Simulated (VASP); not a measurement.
# MoRu (P-6m2) in VASP: single point with PBEsol

Aim: the single point of MoRu with PBEsol.

Program: VASP 6.6.1. These are calculated values, not measurements. Logs are shortened: lines on timing, memory, paths and dates and some standing lists are left out, and cuts for length are marked.

**1. The cell of the first run**

Symmetry: P-6m2, No. 187, hexagonal system. Conventional cell: a = 2.916 Å, b = 2.916 Å, c = 4.049 Å, α = 90.00°, β = 90.00°, γ = 120.00°. Mo (site symmetry -6m2) has 6 Ru at 2.63 Å and 6 Mo at 2.92 Å within 3.5 Å. Ru (site symmetry -6m2) has 6 Mo at 2.63 Å and 6 Ru at 2.92 Å within 3.5 Å.

**2. Single point, PBEsol**

Contents of INCAR:

```
SYSTEM = MoRu
ALGO = Normal
EDIFF = 1E-6
ENCUT = 500
GGA = PS
GGA_COMPAT = .FALSE.
ISIF = 2
ISMEAR = -1
LASPH = .TRUE.
LCHARG = .TRUE.
LELF = .TRUE.
LREAL = .FALSE.
LVHAR = .TRUE.
LWAVE = .FALSE.
NBANDS = 21
NELM = 120
PREC = Accurate
SIGMA = 0.1
```

Contents of KPOINTS:

```
k-points
0
G
  14 14 8
  0 0 0
```

Contents of POSCAR:

```
MoRu
1.0
    2.9162855400      0.0000000000      0.0000000000
   -1.4581427700      2.5255773585      0.0000000000
    0.0000000000      0.0000000000      4.0487138322
Mo Ru
1 1
Direct
    0.6666666667      0.3333333333      0.0000000000
    0.3333333333      0.6666666667      0.5000000000
```

Potentials or basis: VASP PAW PBE potentials, release 64 (Mo_sv, Ru_pv).

The run is started by

```console
> cat potpaw_PBE.64/Mo_sv/POTCAR potpaw_PBE.64/Ru_pv/POTCAR > POTCAR
> mpirun -np 1 vasp_std > vasp.out
```

OUTCAR:

```text
SYSTEM = MoRu
   EDIFF = 1E-6
   ENCUT = 500
   GGA = PS
   ISIF = 2
   ISMEAR = -1
   LASPH = .TRUE.
   LREAL = .FALSE.
   NELM = 120
   PREC = Accurate

 ion  position               nearest neighbor table
   1  0.667  0.333  0.000-   2 2.63   2 2.63   2 2.63   2 2.63   2 2.63   2 2.63
   2  0.333  0.667  0.500-   1 2.63   1 2.63   1 2.63   1 2.63   1 2.63   1 2.63

  LATTYP: Found a hexagonal cell.
 ALAT       =     2.9162855400
 C/A-ratio  =     1.3883118702

  Lattice vectors:

 A1 = (   2.9162855400,   0.0000000000,   0.0000000000)
 A2 = (  -1.4581427700,   2.5255773585,   0.0000000000)
 A3 = (   0.0000000000,   0.0000000000,   4.0487138322)

Analysis of symmetry for initial positions (statically):
=====================================================================
 Subroutine PRICEL returns:
 Original cell was already a primitive cell.

 Routine SETGRP: Setting up the symmetry group for a
 hexagonal supercell.

 Subroutine GETGRP returns: Found 12 space group operations
 (whereof 12 operations were pure point group operations)
 out of a pool of 24 trial point group operations.

The static configuration has the point symmetry D_3h.

Analysis of symmetry for dynamics (positions and initial velocities):
=====================================================================
 Subroutine PRICEL returns:
 Original cell was already a primitive cell.

 Routine SETGRP: Setting up the symmetry group for a
 hexagonal supercell.

 Subroutine GETGRP returns: Found 12 space group operations
 (whereof 12 operations were pure point group operations)
 out of a pool of 24 trial point group operations.

The dynamic configuration has the point symmetry D_3h.

 Subroutine INISYM returns: Found 12 space group operations
 (whereof 12 operations are pure point group operations),
 and found     1 'primitive' translations

----------------------------------------------------------------------------------------

                                     Primitive cell

  volume of cell :      29.8200

  direct lattice vectors                    reciprocal lattice vectors
     2.916285540  0.000000000  0.000000000     0.342901951  0.197974534  0.000000000
    -1.458142770  2.525577359  0.000000000     0.000000000  0.395949068  0.000000000
     0.000000000  0.000000000  4.048713832     0.000000000  0.000000000  0.246992018

  length of vectors
[... 72 lines left out ...]
 SYSTEM =  MoRu
   PREC   = accura    normal or accurate (medium, high low for compatibility)
   ISTART =      0    job   : 0-new  1-cont  2-samecut
   ICHARG =      2    charge: 1-file 2-atom 10-const
   ISPIN  =      1    spin polarized calculation?
   LNONCOLLINEAR =      F non collinear calculations
   LSORBIT =      F    spin-orbit coupling
   LASPH  =      T    aspherical Exc in radial PAW
   ENCUT  =  500.0 eV  36.75 Ry    6.06 a.u.   5.32  5.32  7.38*2*pi/ulx,y,z
   NELM   =    120;   NELMIN=  2; NELMDL= -5     # of ELM steps
   EDIFF  = 0.1E-05   stopping-criterion for ELM
   LREAL  =      F    real-space projection
   EDIFFG = 0.1E-04   stopping-criterion for IOM
   NSW    =      0    number of steps for IOM
   IBRION =     -1    ionic relax: 0-MD 1-quasi-New 2-CG
   NFREE  =      0    steps in history (QN), initial steepest desc. (CG)
   ISIF   =      2    stress and relaxation
   ISYM   =      2    0-nonsym 1-usesym 2-fastsym
   POTIM  = 0.5000    time-step for ionic-motion
   TEBEG  =    0.0;   TEEND  =   0.0 temperature during run
   PSTRESS=    0.0 pullay stress
   NELECT =      28.0000    total number of electrons
   NUPDOWN=      -1.0000    fix difference up-down
   EMIN   =  10.00;   EMAX   =-10.00  energy-range for DOS
   EFERMI =   0.00;   METHOD = LEGACY
   ISMEAR =    -1;   SIGMA  =   0.10  broadening in eV -4-tet -1-fermi 0-gaus
   EFERMI_NEDOS =   21; number of points for ismear=-14 and -15
   IALGO  =     38    algorithm
   IMIX   =      4    mixing-type and parameters
     AMIX     =   0.40;   BMIX     =  1.00
     AMIX_MAG =   1.60;   BMIX_MAG =  1.00
  volume/ion in A,a.u.               =      14.91       100.62
  Fermi-wavevector in a.u.,A,eV,Ry     =   1.603091  3.029403 34.965633  2.569902
  Thomas-Fermi vector in A             =   2.699809
   LORBIT       =      0    0 simple, 1 ext, 2 COOP (PROOUT), +10 PAW based schemes
   GGA     = PS    functional components
   LHFCALC =     F    Hartree Fock is set to
   AEXX    =    0.0000 exact exchange contribution
   IVDW    =     0    specifies the selected vdW correction
   LEPSILON=     F    determine dielectric tensor
   LRPA    =     F    only Hartree local field effects (RPA)
 non-spin polarized calculation
  energy-cutoff  :      500.00
  volume of cell :       29.82
 maximum number of plane-waves:       782
 NGX is ok and might be reduce to    24
   NGX = 11   NGY = 11   NGZ = 15

 number of electron      28.0000001 magnetization

 Free energy of the ion-electron system (eV)
  ---------------------------------------------------
  ext. energy  EPLUGINS =         0.00000000
  ---------------------------------------------------
  free energy    TOTEN  =       -21.48650757 eV

  energy without entropy =      -21.39121959  energy(sigma->0) =      -21.43886358

 E-fermi :  12.0286     XC(G=0): -13.7211

 val. band max:       12.0282200221   @ k =   0.2143   0.0714   0.1250
 cond. band min:      12.0478067328   @ k =   0.3571   0.1429   0.1250
 fundamental gap:      0.0195867107
 Fermi energy:        12.0286286217

 k-point     1 :       0.0000    0.0000    0.0000
  band No.  band energies     occupation
      1     -48.7049      2.00000
      2     -30.7200      2.00000
      3     -30.3764      2.00000
      4     -30.3764      2.00000
      5     -22.7954      2.00000
      6     -22.4053      2.00000
[... 565 lines left out ...]
     20      19.1874      0.00000
     21      22.8018      0.00000

 [... further k-points ...]
[... 5 lines left out ...]
  --------------------------------------------------------------------------------------
  -------------------------------------------------------------------------------------
  Total       -2.8177542     -2.8177542      2.6261810      0.0000000     -0.0000000      0.0000000
  in kB     -151.3930340   -151.3930336    141.1001368      0.0000000     -0.0000000      0.0000000
  external PRESSURE =     -53.8953103 kB  Pullay stress =       0.0000000 kB

 VOLUME and BASIS-vectors are now :
 -----------------------------------------------------------------------------
  energy-cutoff  :      500.00
  volume of cell :       29.82
      direct lattice vectors                 reciprocal lattice vectors
     2.916285540  0.000000000  0.000000000     0.342901951  0.197974534  0.000000000
    -1.458142770  2.525577359  0.000000000     0.000000000  0.395949068  0.000000000
     0.000000000  0.000000000  4.048713832     0.000000000  0.000000000  0.246992018

 POSITION                                       TOTAL-FORCE (eV/Angst)
 -----------------------------------------------------------------------------------
      1.45814      0.84186      0.00000         0.000000      0.000000      0.000000
     -0.00000      1.68372      2.02436        -0.000000     -0.000000      0.000000
 -----------------------------------------------------------------------------------
    total drift:                               -0.000000      0.000000      0.000000

  FREE ENERGIE OF THE ION-ELECTRON SYSTEM (eV)
  ---------------------------------------------------
  free  energy   TOTEN  =       -21.4865075749 eV

  energy  without entropy=      -21.3912195858  energy(sigma->0) =      -21.43886358
```

stdout:

```text
POSCAR found type information on POSCAR MoRu
 POSCAR found :  2 types and       2 ions
 scaLAPACK will be used
 -----------------------------------------------------------------------------
|                                                                             |
|                                                                             |
|     You enforced a specific xc type in the INCAR file but a different       |
|     I HOPE YOU KNOW WHAT YOU ARE DOING!                                     |
|                                                                             |
 -----------------------------------------------------------------------------

 LDA part: xc-table for (Slater+PW92), standard interpolation
 POSCAR, INCAR and KPOINTS ok, starting setup
 FFT: planning ... GRIDC
 FFT: planning ... GRID_SOFT
 FFT: planning ... GRID
 WAVECAR not read
 entering main loop
```

Run time: 1.9 min. Hardware: 1 thread of Intel Xeon 8481C, shared host; peak memory 0.2 GiB.

Results:

```yaml
Free_energy: -21.4865 eV
Pressure: -5.4 GPa
Band_gap_on_the_k_mesh: zero (bands 14 and 15 overlap by 1.71 eV)
```

Stress tensor (GPa, compression positive):
```
-15.14   0.00   0.00
  0.00 -15.14   0.00
  0.00   0.00  14.11
```

Levels at points of the mesh, in eV from the Fermi level:
```tsv
k point	band 10	band 11	band 12	band 13	band 14	band 15	band 16	band 17	band 18	band 19
(0.00, 0.00, 0.00)	-2.13	-2.13	-1.53	-1.53	-0.47	-0.47	-0.18	2.61	2.61	3.15
(0.50, 0.00, 0.00)	-4.40	-2.96	-1.60	-0.31	0.22	0.88	3.48	3.84	4.11	6.63
(0.00, 0.00, 0.50)	-2.65	-2.65	-2.34	-2.34	-1.68	-0.53	1.60	1.60	2.59	2.59
(0.50, 0.00, 0.50)	-3.39	-2.87	-1.27	0.05	0.57	1.31	1.67	3.34	3.51	4.23
```

Caveat: the stress differs along the axes, from -15 to 14 GPa; the PAW data sets were made with another functional, which shifts forces and pressure a little.
